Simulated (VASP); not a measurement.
# K2NiO2 (I4/mmm) in VASP: single point with PBEsol

Aim: the single point of K2NiO2 with PBEsol.

Everything below comes from runs of VASP 6.6.1. Logs are shortened: lines on timing, memory, paths and dates and some standing lists are left out, and cuts for length are marked.

## Step 1: The cell of the first run

The structure is tetragonal, space group I4/mmm (No. 139). Conventional cell: a = 3.869 Å, b = 3.869 Å, c = 12.545 Å, α = 90.00°, β = 90.00°, γ = 90.00°. K (site symmetry 4mm) has 5 O at 2.68 to 2.75 Å and 4 Ni at 3.34 Å within 3.5 Å. Ni (site symmetry 4/mmm) has 2 O at 1.68 Å within 2.2 Å. O (site symmetry 4mm) has 1 Ni at 1.68 Å within 2.2 Å.

## Step 2: Single point, PBEsol, collinear spin, ferromagnetic start (18.78 Å³/atom)

INCAR

```
SYSTEM = K2NiO2
PREC = Accurate ; ENCUT = 520
EDIFF = 1E-6 ; ISMEAR = 0
SIGMA = 0.02 ; LREAL = .FALSE.
LASPH = .TRUE. ; NELM = 150
ALGO = Normal ; ISIF = 2
LWAVE = .FALSE. ; LCHARG = .TRUE.
ISPIN = 2 ; MAGMOM = 0 0 1.29 0.34 0.34
LORBIT = 11 ; LMAXMIX = 4
GGA = PS ; LELF = .TRUE.
LVHAR = .TRUE. ; NBANDS = 32
```

KPOINTS

```
Automatic mesh
0
G
  10 10 10
  0 0 0
```

POSCAR

```
K2NiO2
1.0
   -1.9343815964      1.9343815964      6.2723910038
    1.9343815964     -1.9343815964      6.2723910038
    1.9343815964      1.9343815964     -6.2723910038
K Ni O
2 1 2
Direct
    0.6526636788      0.6526636788      0.0000000000
    0.3473363212      0.3473363212      0.0000000000
    0.0000000000      0.0000000000      0.0000000000
    0.8659927791      0.8659927791      0.0000000000
    0.1340072209      0.1340072209      0.0000000000
```

Potentials or basis: VASP PAW PBE potentials, release 64 (K_sv, Ni, O).

Started as:

```bash
$ cat potpaw_PBE.64/K_sv/POTCAR potpaw_PBE.64/Ni/POTCAR potpaw_PBE.64/O/POTCAR > POTCAR
$ mpirun -np 1 vasp_std > vasp.out
```

OUTCAR:

```text
SYSTEM = K2NiO2
   PREC = Accurate
   ENCUT = 520
   EDIFF = 1E-6
   ISMEAR = 0
   LREAL = .FALSE.
   LASPH = .TRUE.
   NELM = 150
   ISIF = 2
   ISPIN = 2
   LORBIT = 11
   GGA = PS

 ion  position               nearest neighbor table
   1  0.653  0.653  0.000-   4 2.68   5 2.75   5 2.75   5 2.75   5 2.75   3 3.34   3 3.34   3 3.34
                             3 3.34   2 3.67   2 3.67   2 3.67   2 3.67
   2  0.347  0.347  0.000-   5 2.68   4 2.75   4 2.75   4 2.75   4 2.75   3 3.34   3 3.34   3 3.34
                             3 3.34   1 3.67   1 3.67   1 3.67   1 3.67
   3  0.000  0.000  0.000-   4 1.68   5 1.68   2 3.34   1 3.34   1 3.34   1 3.34   2 3.34   2 3.34
                             1 3.34   2 3.34
   4  0.866  0.866  0.000-   3 1.68   1 2.68   2 2.75   2 2.75   2 2.75   2 2.75
   5  0.134  0.134  0.000-   3 1.68   2 2.68   1 2.75   1 2.75   1 2.75   1 2.75

  LATTYP: Found a body centered tetragonal cell.
 ALAT       =     3.8687631928
 C/A-ratio  =     3.2425820301

  Lattice vectors:

 A1 = (  -1.9343815964,   1.9343815964,   6.2723910038)
 A2 = (   1.9343815964,  -1.9343815964,   6.2723910038)
 A3 = (   1.9343815964,   1.9343815964,  -6.2723910038)

Analysis of symmetry for initial positions (statically):
=====================================================================
 Subroutine PRICEL returns:
 Original cell was already a primitive cell.

 Routine SETGRP: Setting up the symmetry group for a
 body centered tetragonal supercell.

 Subroutine GETGRP returns: Found 16 space group operations
 (whereof 16 operations were pure point group operations)
 out of a pool of 16 trial point group operations.

The static configuration has the point symmetry D_4h.

Analysis of symmetry for dynamics (positions and initial velocities):
=====================================================================
 Subroutine PRICEL returns:
 Original cell was already a primitive cell.

 Routine SETGRP: Setting up the symmetry group for a
 body centered tetragonal supercell.

 Subroutine GETGRP returns: Found 16 space group operations
 (whereof 16 operations were pure point group operations)
 out of a pool of 16 trial point group operations.

The dynamic configuration has the point symmetry D_4h.

Analysis of structural, dynamic, and magnetic symmetry:
=====================================================================
 Subroutine PRICEL returns:
 Original cell was already a primitive cell.

 Routine SETGRP: Setting up the symmetry group for a
 body centered tetragonal supercell.

 Subroutine GETGRP returns: Found 16 space group operations
 (whereof 16 operations were pure point group operations)
 out of a pool of 16 trial point group operations.

The overall configuration has the point symmetry D_4h.

 Subroutine INISYM returns: Found 16 space group operations
 (whereof 16 operations are pure point group operations),
 and found     1 'primitive' translations

----------------------------------------------------------------------------------------

                                     Primitive cell

  volume of cell :      93.8809

  direct lattice vectors                    reciprocal lattice vectors
    -1.934381596  1.934381596  6.272391004     0.000000000  0.258480540  0.079714418
     1.934381596 -1.934381596  6.272391004     0.258480540  0.000000000  0.079714418
     1.934381596  1.934381596 -6.272391004     0.258480540  0.258480540  0.000000000

  length of vectors
     6.842993002  6.842993002  6.842993002     0.270493213  0.270493213  0.365546686

  position of ions in fractional coordinates (direct lattice)
     0.652663679  0.652663679  0.000000000
     0.347336321  0.347336321  0.000000000
     0.000000000  0.000000000  0.000000000
     0.865992779  0.865992779  0.000000000
     0.134007221  0.134007221  0.000000000

  ion indices of the primitive-cell ions
   primitive index   ion index
                 1           1
                 2           2
                 3           3
                 4           4
                 5           5

----------------------------------------------------------------------------------------

 KPOINTS: Automatic mesh

Automatic generation of k-mesh.
 Grid dimensions read from file:
 generate k-points for:   10   10   10

 Generating k-lattice:

  Cartesian coordinates                     Fractional coordinates (reciprocal lattice)
     0.000000000  0.025848054  0.007971442     0.100000000 -0.000000000  0.000000000
     0.025848054  0.000000000  0.007971442    -0.000000000  0.100000000  0.000000000
     0.025848054  0.025848054  0.000000000     0.000000000  0.000000000  0.100000000

  Length of vectors
     0.027049321  0.027049321  0.036554669

  Shift w.r.t. Gamma in fractional coordinates (k-lattice)
     0.000000000  0.000000000  0.000000000

 Subroutine IBZKPT returns following result:
 ===========================================

 Found    102 irreducible k-points:

 Following reciprocal coordinates:
            Coordinates               Weight
  0.000000  0.000000  0.000000      1.000000
  0.100000 -0.000000  0.000000      8.000000
  0.200000 -0.000000  0.000000      8.000000
  0.300000  0.000000  0.000000      8.000000
  0.400000  0.000000  0.000000      8.000000
  0.500000  0.000000  0.000000      4.000000
[... 16 lines left out ...]
  0.300000  0.300000  0.000000      8.000000
  0.400000  0.300000  0.000000     16.000000
 [... further k-points ...]
   k-points           NKPTS =    102   k-points in BZ     NKDIM =    102   number of bands    NBANDS=     32
   number of dos      NEDOS =    301   number of ions     NIONS =      5
   total plane-waves  NPLWV = 157464
   dimension x,y,z NGX =    54 NGY =   54 NGZ =   54
   dimension x,y,z NGXF=   108 NGYF=  108 NGZF=  108
   ions per type =               2   1   2
   NGX,Y,Z   is equivalent  to a cutoff of  13.12, 13.12, 13.12 a.u.
   NGXF,Y,Z  is equivalent  to a cutoff of  26.24, 26.24, 26.24 a.u.
 SYSTEM =  K2NiO2
   PREC   = accura    normal or accurate (medium, high low for compatibility)
   ISTART =      0    job   : 0-new  1-cont  2-samecut
   ICHARG =      2    charge: 1-file 2-atom 10-const
   ISPIN  =      2    spin polarized calculation?
   LNONCOLLINEAR =      F non collinear calculations
   LSORBIT =      F    spin-orbit coupling
   LASPH  =      T    aspherical Exc in radial PAW
   ENCUT  =  520.0 eV  38.22 Ry    6.18 a.u.  12.72 12.72 12.72*2*pi/ulx,y,z
   NELM   =    150;   NELMIN=  2; NELMDL= -5     # of ELM steps
   EDIFF  = 0.1E-05   stopping-criterion for ELM
   LREAL  =      F    real-space projection
   EDIFFG = 0.1E-04   stopping-criterion for IOM
   NSW    =      0    number of steps for IOM
   IBRION =     -1    ionic relax: 0-MD 1-quasi-New 2-CG
   NFREE  =      0    steps in history (QN), initial steepest desc. (CG)
   ISIF   =      2    stress and relaxation
   ISYM   =      2    0-nonsym 1-usesym 2-fastsym
   POTIM  = 0.5000    time-step for ionic-motion
   TEBEG  =    0.0;   TEEND  =   0.0 temperature during run
   PSTRESS=    0.0 pullay stress
   NELECT =      40.0000    total number of electrons
   NUPDOWN=      -1.0000    fix difference up-down
   EMIN   =  10.00;   EMAX   =-10.00  energy-range for DOS
   EFERMI =   0.00;   METHOD = LEGACY
   ISMEAR =     0;   SIGMA  =   0.02  broadening in eV -4-tet -1-fermi 0-gaus
   EFERMI_NEDOS =   21; number of points for ismear=-14 and -15
   IALGO  =     38    algorithm
   IMIX   =      4    mixing-type and parameters
     AMIX     =   0.40;   BMIX     =  1.00
     AMIX_MAG =   1.60;   BMIX_MAG =  1.00
  volume/ion in A,a.u.               =      18.78       126.71
  Fermi-wavevector in a.u.,A,eV,Ry     =   1.231882  2.327919 20.647285  1.517533
  Thomas-Fermi vector in A             =   2.366674
   LORBIT       =     11    0 simple, 1 ext, 2 COOP (PROOUT), +10 PAW based schemes
   GGA     = PS    functional components
   LHFCALC =     F    Hartree Fock is set to
   AEXX    =    0.0000 exact exchange contribution
   IVDW    =     0    specifies the selected vdW correction
   LEPSILON=     F    determine dielectric tensor
   LRPA    =     F    only Hartree local field effects (RPA)
 spin polarized calculation
 Gauss-broadening in eV      SIGMA  =   0.02
  energy-cutoff  :      520.00
  volume of cell :       93.88
 maximum number of plane-waves:      2546
 NGX is ok and might be reduce to    54
   NGX = 25   NGY = 25   NGZ = 25

 number of electron      39.9999999 magnetization       2.0001800

 Free energy of the ion-electron system (eV)
  ---------------------------------------------------
  ext. energy  EPLUGINS =         0.00000000
  ---------------------------------------------------
  free energy    TOTEN  =       -24.49984245 eV

  energy without entropy =      -24.49984245  energy(sigma->0) =      -24.49984245

 E-fermi :   1.0674     XC(G=0):  -9.1104

 val. band max:        0.9371376668   @ k =   0.3000   0.3000   0.2000
 cond. band min:       1.5746683248   @ k =  -0.2000   0.3000   0.2000
 fundamental gap:      0.6375306579
 Fermi energy:         1.0673611156

 spin component 1

 k-point     1 :       0.0000    0.0000    0.0000
  band No.  band energies     occupation
      1     -27.9373      1.00000
      2     -27.8540      1.00000
      3     -16.6572      1.00000
      4     -16.1607      1.00000
      5     -11.8283      1.00000
      6     -11.4707      1.00000
[... 24 lines left out ...]
     31      10.0480      0.00000
     32      10.4663      0.00000

 k-point     2 :       0.1000   -0.0000    0.0000
  band No.  band energies     occupation
      1     -27.9331      1.00000
      2     -27.8538      1.00000
      3     -16.6668      1.00000
      4     -16.1694      1.00000
      5     -11.8151      1.00000
      6     -11.4653      1.00000
[... 24 lines left out ...]
     31      10.1337      0.00000
     32      10.5139      0.00000
[... 733 lines left out ...]
     31      10.8059      0.00000
     32      11.1872      0.00000

 k-point    24 :       0.4000    0.3000    0.0000
  band No.  band energies     occupation
      1     -27.8670      1.00000
      2     -27.8561      1.00000
      3     -16.6884      1.00000
      4     -16.1703      1.00000
      5     -11.6977      1.00000
      6     -11.5862      1.00000
[... 24 lines left out ...]
     31      11.3434      0.00000
     32      11.4907      0.00000

 [... further k-points ...]

 spin component 2

 k-point     1 :       0.0000    0.0000    0.0000
  band No.  band energies     occupation
      1     -27.9323      1.00000
      2     -27.8499      1.00000
      3     -16.0783      1.00000
      4     -15.5584      1.00000
      5     -11.8284      1.00000
      6     -11.4582      1.00000
[... 24 lines left out ...]
     31      10.1053      0.00000
     32      10.5617      0.00000

 k-point     2 :       0.1000   -0.0000    0.0000
  band No.  band energies     occupation
      1     -27.9281      1.00000
      2     -27.8497      1.00000
      3     -16.0894      1.00000
      4     -15.5688      1.00000
      5     -11.8148      1.00000
      6     -11.4506      1.00000
[... 24 lines left out ...]
     31      10.1957      0.00000
     32      10.5905      0.00000
[... 733 lines left out ...]
     31      10.8272      0.00000
     32      11.3240      0.00000

 k-point    24 :       0.4000    0.3000    0.0000
  band No.  band energies     occupation
      1     -27.8632      1.00000
      2     -27.8523      1.00000
      3     -16.1134      1.00000
      4     -15.5712      1.00000
      5     -11.6809      1.00000
      6     -11.5684      1.00000
[... 24 lines left out ...]
     31      11.4006      0.00000
     32      11.6035      0.00000

 [... further k-points ...]

------------------------ aborting loop because EDIFF is reached ----------------------------------------

  FORCE on cell =-STRESS in cart. coord.  units (eV):
  Direction    XX          YY          ZZ          XY          YZ          ZX
  --------------------------------------------------------------------------------------
  -------------------------------------------------------------------------------------
  Total        0.6294227      0.6294227      0.7826751      0.0000000     -0.0000000      0.0000000
  in kB       10.7417638     10.7417638     13.3571765      0.0000000     -0.0000000      0.0000000
  external PRESSURE =      11.6135680 kB  Pullay stress =       0.0000000 kB

 VOLUME and BASIS-vectors are now :
 -----------------------------------------------------------------------------
  energy-cutoff  :      520.00
  volume of cell :       93.88
      direct lattice vectors                 reciprocal lattice vectors
    -1.934381596  1.934381596  6.272391004     0.000000000  0.258480540  0.079714418
     1.934381596 -1.934381596  6.272391004     0.258480540  0.000000000  0.079714418
     1.934381596  1.934381596 -6.272391004     0.258480540  0.258480540  0.000000000

 POSITION                                       TOTAL-FORCE (eV/Angst)
 -----------------------------------------------------------------------------------
      0.00000      0.00000      8.18752         0.000000      0.000000     -0.001450
      0.00000      0.00000      4.35726         0.000000      0.000000      0.001450
      0.00000      0.00000      0.00000         0.000000      0.000000      0.000000
      0.00000      0.00000     10.86369         0.000000      0.000000     -0.027535
      0.00000      0.00000      1.68109        -0.000000     -0.000000      0.027535
 -----------------------------------------------------------------------------------
    total drift:                               -0.000000      0.000000     -0.000000

  FREE ENERGIE OF THE ION-ELECTRON SYSTEM (eV)
  ---------------------------------------------------
  free  energy   TOTEN  =       -24.4998424504 eV

  energy  without entropy=      -24.4998424504  energy(sigma->0) =      -24.49984245

 total charge

# of ion       s       p       d       tot
------------------------------------------
    1        1.961   5.574   0.041   7.577
    2        1.961   5.574   0.041   7.577
    3        0.642   0.638   8.243   9.523
    4        1.565   3.375   0.000   4.940
    5        1.565   3.375   0.000   4.940
--------------------------------------------------
tot          7.694  18.537   8.325  34.556

 magnetization (x)

# of ion       s       p       d       tot
------------------------------------------
    1       -0.000   0.002   0.001   0.003
    2       -0.000   0.002   0.001   0.003
    3       -0.006  -0.014   1.217   1.196
    4        0.004   0.324   0.000   0.328
    5        0.004   0.324   0.000   0.328
--------------------------------------------------
tot          0.001   0.637   1.219   1.858
```

It took 57 min on 1 thread of Oxide Virtual Turin-like, shared host; peak memory 0.78 GiB.

Results:

```yaml
Free_energy: -24.4998 eV
Pressure: 1.2 GPa
Largest_force: 0.028 eV/Å
Band_gap_on_the_k_mesh: 0.64 eV (least direct gap 0.79 eV)
Net_moment: 2.00 μB per cell
Site_moments: K +0.00; Ni +1.20; O +0.33 μB
Valence_electrons_inside_the_program's_atomic_spheres: K 7.58; Ni 9.52; O 4.94
```

Forces in eV/Å, atoms in the order of the input:
```
K    0.000  0.000 -0.001
K    0.000  0.000  0.001
Ni   0.000  0.000  0.000
O    0.000  0.000 -0.028
O    0.000  0.000  0.028
```

Stress tensor (GPa, compression positive):
```
1.07 0.00 0.00
0.00 1.07 0.00
0.00 0.00 1.34
```

Levels at points of the mesh, in eV from the valence-band top:
Spin up:
```tsv
k point	band 18	band 19	band 20	band 21	band 22	band 23	band 24	band 25
(0.00, 0.00, 0.00)	-1.78	-1.55	-0.48	-0.48	2.79	5.32	6.35	6.37
(0.50, 0.00, 0.00)	-1.62	-1.12	-0.86	-0.65	3.34	5.35	6.33	6.34
(0.50, 0.50, 0.00)	-1.45	-0.64	-0.56	-0.54	3.64	4.38	6.03	6.04
(0.50, 0.50, 0.50)	-1.78	-1.55	-0.45	-0.45	4.26	4.45	5.09	6.71
```
Spin down:
```
           k point  band 16  band 17  band 18  band 19  band 20  band 21  band 22  band 23
(0.00, 0.00, 0.00)    -1.60    -1.60    -0.98    -0.68     0.97     0.97     3.12     5.38
(0.50, 0.00, 0.00)    -1.92    -1.23    -0.77    -0.43     0.64     0.84     3.33     5.61
(0.50, 0.50, 0.00)    -2.01    -0.92    -0.56     0.00     0.79     0.94     3.61     4.40
(0.50, 0.50, 0.50)    -1.57    -1.57    -0.98    -0.68     1.02     1.02     4.58     4.63
```

Caveat: the PAW data sets were made with another functional, which shifts forces and pressure a little; a cell with one magnetic atom can't hold antiferromagnetic order, which such compounds often take. A k mesh can miss the band edges.
